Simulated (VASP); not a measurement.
# PtAu in VASP: settings compared, part 2 of 2

VASP 6.6.1. The steps go on from the part before.

### Step 3. Relaxation of the atoms, revPBE

The input, INCAR:

```
SYSTEM = PtAu
  PREC = Accurate
  ENCUT = 520
  EDIFF = 1E-6
  ISMEAR = -1
  SIGMA = 0.05
  LREAL = .False.
  LASPH = .True.
  NELM = 60
  ALGO = Normal
  ISIF = 2
  LWAVE = .False.
  LCHARG = .False.
  LDIPOL = .True.
  IDIPOL = 3
  DIPOL = 0.5 0.5 0.500
  GGA = RE
  IBRION = 2
  NSW = 40
  EDIFFG = -0.02
```

The input, KPOINTS:

```
regular mesh
0
Gamma
  8 8 1
  0 0 0
```

The input, POSCAR:

```
PtAu
1.0
    2.8192956260      0.0000000000      0.0000000000
   -1.4096478130      2.4415816329      0.0000000000
    0.0000000000      0.0000000000     26.8835143118
Pt Au
3 3
Selective dynamics
Direct
    0.3333333333      0.6666666667      0.2789813829  F F F
    0.0000000000      0.0000000000      0.4557962766  F F F
    0.6666666667      0.3333333333      0.6326111703  T T T
    0.6666666667      0.3333333333      0.3673888297  F F F
    0.3333333333      0.6666666667      0.5442037234  T T T
    0.0000000000      0.0000000000      0.7210186171  T T T
```

Potentials or basis: VASP PAW PBE potentials, release 64 (Pt, Au).

On the command line:

```sh
> cat potpaw_PBE.64/Pt/POTCAR potpaw_PBE.64/Au/POTCAR > POTCAR
> mpirun -np 1 vasp_std > vasp.out
```

OUTCAR:

```text
SYSTEM = PtAu
   PREC = Accurate
   ENCUT = 520
   EDIFF = 1E-6
   ISMEAR = -1
   LREAL = .False.
   LASPH = .True.
   NELM = 60
   ISIF = 2
   GGA = RE
   IBRION = 2
   NSW = 40
   EDIFFG = -0.02

 ion  position               nearest neighbor table
   1  0.333  0.667  0.279-   4 2.88   4 2.88   4 2.88
   2  0.000  0.000  0.456-   5 2.88   5 2.88   5 2.88   4 2.88   4 2.88   4 2.88
   3  0.667  0.333  0.633-   6 2.88   6 2.88   6 2.88   5 2.88   5 2.88   5 2.88
   4  0.667  0.333  0.367-   1 2.88   1 2.88   1 2.88   2 2.88   2 2.88   2 2.88
   5  0.333  0.667  0.544-   2 2.88   2 2.88   2 2.88   3 2.88   3 2.88   3 2.88
   6  0.000  0.000  0.721-   3 2.88   3 2.88   3 2.88

[... 526 lines left out ...]
  free energy    TOTEN  =       -23.96812247 eV

  energy without entropy =      -23.91023109  energy(sigma->0) =      -23.93917678

 E-fermi :   2.4569     XC(G=0):  -7.5194

 val. band max:        2.4340329092   @ k =   0.1250   0.0000   0.0000
 cond. band min:       2.4640778294   @ k =   0.3750   0.0000   0.0000
 fundamental gap:      0.0300449202
 Fermi energy:         2.4569206524

 k-point     1 :       0.0000    0.0000    0.0000
  band No.  band energies     occupation
      1      -6.5728      2.00000
      2      -5.9773      2.00000
      3      -5.2067      2.00000
      4      -4.4924      2.00000
      5      -4.1958      2.00000
      6      -4.1690      2.00000
[... 389 lines left out ...]
     36       7.3555      0.00000
     37       8.0891      0.00000

------------------------ aborting loop because EDIFF is reached ----------------------------------------

 vacuum level on the upper side and lower side of the slab       (xc-potential included)        -0.152         0.139

  FORCE on cell =-STRESS in cart. coord.  units (eV):
  Direction    XX          YY          ZZ          XY          YZ          ZX
  --------------------------------------------------------------------------------------
  -------------------------------------------------------------------------------------
  Total        0.1153847      0.1153847      1.1260262      0.0000000      0.0000000      0.0000000
  in kB        0.9989895      0.9989895      9.7490247      0.0000000      0.0000000      0.0000000
  external PRESSURE =       3.9156679 kB  Pullay stress =       0.0000000 kB
[... 21 lines left out ...]
  FREE ENERGIE OF THE ION-ELECTRON SYSTEM (eV)
  ---------------------------------------------------
  free  energy   TOTEN  =       -23.9681224685 eV

  energy  without entropy=      -23.9102310872  energy(sigma->0) =      -23.93917678

 reached required accuracy - stopping structural energy minimisation

 vacuum level on the upper side and lower side of the slab         7.859         8.156
```

Wall time 14 min (1 thread of Intel Xeon Platinum 8488C (Sapphire Rapids), shared host); peak memory 0.35 GiB.

What came out:

```yaml
Free_energy: -23.9681 eV
Energy_gained_by_relaxing: 5.2 meV/atom
Ionic_steps: 9
Band_gap_on_the_k_mesh: none (metal or under the smearing width)
```

Step by step:
```tsv
step	energy change (eV)	largest force (eV/Å)	pressure (GPa)
1	0.0000	0.4105	1.74
2	-0.0077	0.2877	1.60
3	-0.0141	0.2578	1.35
4	-0.0175	0.2570	1.25
5	-0.0188	0.2564	1.15
6	-0.0221	0.2555	1.04
7	-0.0289	0.2539	0.73
8	-0.0300	0.3488	0.17
9	-0.0314	0.2605	0.39
```

Final structure:
```
CELL_PARAMETERS angstrom
2.81930 0.00000 0.00000
-1.40965 2.44158 0.00000
0.00000 0.00000 26.88351
ATOMIC_POSITIONS crystal
Pt 0.33333 0.66667 0.27898
Pt 0.00000 0.00000 0.45580
Pt 0.66667 0.33333 0.63656
Au 0.66667 0.33333 0.36739
Au 0.33333 0.66667 0.54591
Au 0.00000 0.00000 0.72871
```

Caveat: the PAW data sets were made with another functional, which shifts forces and pressure a little.

### Step 4. Relaxation of the atoms, LDA

INCAR, as its differences from that of step 3:

```diff
@@ -16,3 +16,2 @@
   DIPOL = 0.5 0.5 0.500
-  GGA = RE
   IBRION = 2
```

KPOINTS is that of step 3.

POSCAR is that of step 3.

Potentials or basis: VASP PAW LDA potentials, release 64 (Pt, Au).

On the command line:

```sh
> cat potpaw_LDA.64/Pt/POTCAR potpaw_LDA.64/Au/POTCAR > POTCAR
> mpirun -np 1 vasp_std > vasp.out
```

OUTCAR:

```text
SYSTEM = PtAu
   PREC = Accurate
   ENCUT = 520
   EDIFF = 1E-6
   ISMEAR = -1
   LREAL = .False.
   LASPH = .True.
   NELM = 60
   ISIF = 2
   IBRION = 2
   NSW = 40
   EDIFFG = -0.02

 ion  position               nearest neighbor table
   1  0.333  0.667  0.279-   4 2.88   4 2.88   4 2.88
   2  0.000  0.000  0.456-   5 2.88   5 2.88   5 2.88   4 2.88   4 2.88   4 2.88
   3  0.667  0.333  0.633-   6 2.88   6 2.88   6 2.88   5 2.88   5 2.88   5 2.88
   4  0.667  0.333  0.367-   1 2.88   1 2.88   1 2.88   2 2.88   2 2.88   2 2.88
   5  0.333  0.667  0.544-   2 2.88   2 2.88   2 2.88   3 2.88   3 2.88   3 2.88
   6  0.000  0.000  0.721-   3 2.88   3 2.88   3 2.88

  LATTYP: Found a hexagonal cell.
 ALAT       =     2.8192956260
 C/A-ratio  =     9.5355428724

[... 405 lines left out ...]

  energy without entropy =      -34.16901992  energy(sigma->0) =      -34.19986262

 E-fermi :   2.1224     XC(G=0):  -7.5872

 val. band max:        2.1064610313   @ k =   0.3750   0.0000   0.0000
 cond. band min:       2.1350399915   @ k =   0.2500   0.1250   0.0000
 fundamental gap:      0.0285789602
 Fermi energy:         2.1223593701

 k-point     1 :       0.0000    0.0000    0.0000
  band No.  band energies     occupation
      1      -7.3543      2.00000
      2      -6.5816      2.00000
      3      -5.8563      2.00000
      4      -5.0077      2.00000
      5      -4.7805      2.00000
      6      -4.5935      2.00000
[... 389 lines left out ...]
     36       7.0064      0.00000
     37       7.6707      0.00000

------------------------ aborting loop because EDIFF is reached ----------------------------------------

 vacuum level on the upper side and lower side of the slab       (xc-potential included)        -0.186         0.169

  FORCE on cell =-STRESS in cart. coord.  units (eV):
  Direction    XX          YY          ZZ          XY          YZ          ZX
  --------------------------------------------------------------------------------------
  -------------------------------------------------------------------------------------
  Total       -6.9904855     -6.9904855     -2.1748364      0.0000000      0.0000000      0.0000000
  in kB      -60.5229394    -60.5229394    -18.8295209      0.0000000      0.0000000      0.0000000
  external PRESSURE =     -46.6251332 kB  Pullay stress =       0.0000000 kB
[... 21 lines left out ...]
  FREE ENERGIE OF THE ION-ELECTRON SYSTEM (eV)
  ---------------------------------------------------
  free  energy   TOTEN  =       -34.2307053279 eV

  energy  without entropy=      -34.1690199195  energy(sigma->0) =      -34.19986262

 reached required accuracy - stopping structural energy minimisation

 vacuum level on the upper side and lower side of the slab         7.999         8.361
```

OSZICAR:

```text
N       E                     dE             d eps       ncg     rms          rms(c)
DAV:   1     0.428641926268E+03    0.42864E+03   -0.30242E+04   740   0.152E+03
DAV:   2    -0.150208978497E+02   -0.44366E+03   -0.41855E+03   853   0.316E+02
DAV:   3    -0.357017349820E+02   -0.20681E+02   -0.18913E+02   910   0.598E+01
[... 201 lines left out ...]
DAV:   7    -0.342307505299E+02    0.13535E-03   -0.16632E-03   902   0.278E-01    0.665E-02
DAV:   8    -0.342307097423E+02    0.40788E-04   -0.22990E-04   875   0.100E-01    0.181E-02
DAV:   9    -0.342307095562E+02    0.18613E-06   -0.17534E-05   842   0.241E-02    0.234E-02
DAV:  10    -0.342307058184E+02    0.37378E-05   -0.12702E-05   571   0.219E-02    0.957E-03
DAV:  11    -0.342307053279E+02    0.49051E-06   -0.53360E-06   734   0.111E-02
  12 F= -.34230705E+02 E0= -.34199863E+02  d E =-.260219E-02
```

CONTCAR:

```text
PtAu
   1.00000000000000
     2.8192956260000002    0.0000000000000000    0.0000000000000000
    -1.4096478130000001    2.4415816329000002    0.0000000000000000
     0.0000000000000000    0.0000000000000000   26.8835143117999991
  Pt              Au
     3     3
Selective dynamics
Direct
     0.3333333332999970    0.6666666667000030    0.2789813828999996   F   F   F
     0.0000000000000000    0.0000000000000000    0.4557962765999974   F   F   F
     0.6666666667000030    0.3333333332999970    0.6257105843601899   T   T   T
     0.6666666667000030    0.3333333332999970    0.3673888296999976   F   F   F
     0.3333333332999970    0.6666666667000030    0.5404375671038523   T   T   T
     0.0000000000000000    0.0000000000000000    0.7118882456778434   T   T   T

  0.00000000E+00  0.00000000E+00  0.00000000E+00
  0.00000000E+00  0.00000000E+00  0.00000000E+00
  0.00000000E+00  0.00000000E+00  0.00000000E+00
  0.00000000E+00  0.00000000E+00  0.00000000E+00
  0.00000000E+00  0.00000000E+00  0.00000000E+00
  0.00000000E+00  0.00000000E+00  0.00000000E+00
```

Wall time 18 min (1 thread of Intel Xeon Platinum 8488C (Sapphire Rapids), shared host); peak memory 0.3 GiB.

What came out:

```
Free energy               : -34.2307 eV
Energy gained by relaxing : 9.4 meV/atom
Ionic steps               : 12
Band gap on the k mesh    : none (metal or under the smearing width)
```

Step by step:
| step | energy change (eV) | largest force (eV/Å) | pressure (GPa) |
| --- | --- | --- | --- |
| 1 | 0.0000 | 0.4378 | -6.58 |
| 2 | -0.0050 | 0.4367 | -6.49 |
| 3 | -0.0183 | 0.4349 | -6.19 |
| 4 | -0.0353 | 0.4312 | -5.56 |
| 5 | -0.0242 | 0.8144 | -4.09 |
| 6 | -0.0389 | 0.4959 | -5.13 |
| 7 | -0.0436 | 0.4282 | -5.07 |
| 8 | -0.0525 | 0.4280 | -4.84 |
| 9 | -0.0448 | 0.4739 | -4.29 |
| 10 | -0.0540 | 0.4286 | -4.71 |
| 11 | -0.0554 | 0.4274 | -4.69 |
| 12 | -0.0566 | 0.4275 | -4.66 |

Final structure:
```
CELL_PARAMETERS angstrom
2.81930 0.00000 0.00000
-1.40965 2.44158 0.00000
0.00000 0.00000 26.88351
ATOMIC_POSITIONS crystal
Pt 0.33333 0.66667 0.27898
Pt 0.00000 0.00000 0.45580
Pt 0.66667 0.33333 0.62571
Au 0.66667 0.33333 0.36739
Au 0.33333 0.66667 0.54044
Au 0.00000 0.00000 0.71189
```

Levels at points of the mesh, in eV from the Fermi level:
| k point | band 29 | band 30 | band 31 | band 32 | band 33 | band 34 |
| --- | --- | --- | --- | --- | --- | --- |
| (0.00, 0.00, 0.00) | -1.91 | -0.71 | -0.71 | -0.34 | -0.34 | -0.15 |
| (0.50, 0.00, 0.00) | 0.50 | 0.53 | 0.64 | 1.56 | 2.01 | 2.16 |

The run has no spin-orbit coupling, so splittings on Au, Pt are missing.

### Step 5. Summary

| level | potentials or basis | gap on the mesh (eV) |
| --- | --- | --- |
| RPBE | VASP PAW PBE potentials, release 64 (Pt, Au) | none |
| revPBE | VASP PAW PBE potentials, release 64 (Pt, Au) | none |
| LDA | VASP PAW LDA potentials, release 64 (Pt, Au) | none |

Alike in all rows: task relaxation of the atoms; no spin polarisation; cell atoms relaxed; k mesh 8 × 8 × 1; cutoff (eV) 520; smearing fermi-dirac 0.05 eV.

Caveats: the PAW data sets were made with another functional, which shifts forces and pressure a little (some runs).

Total energies depend on the potentials used, so only differences within one code and one set of settings carry meaning.
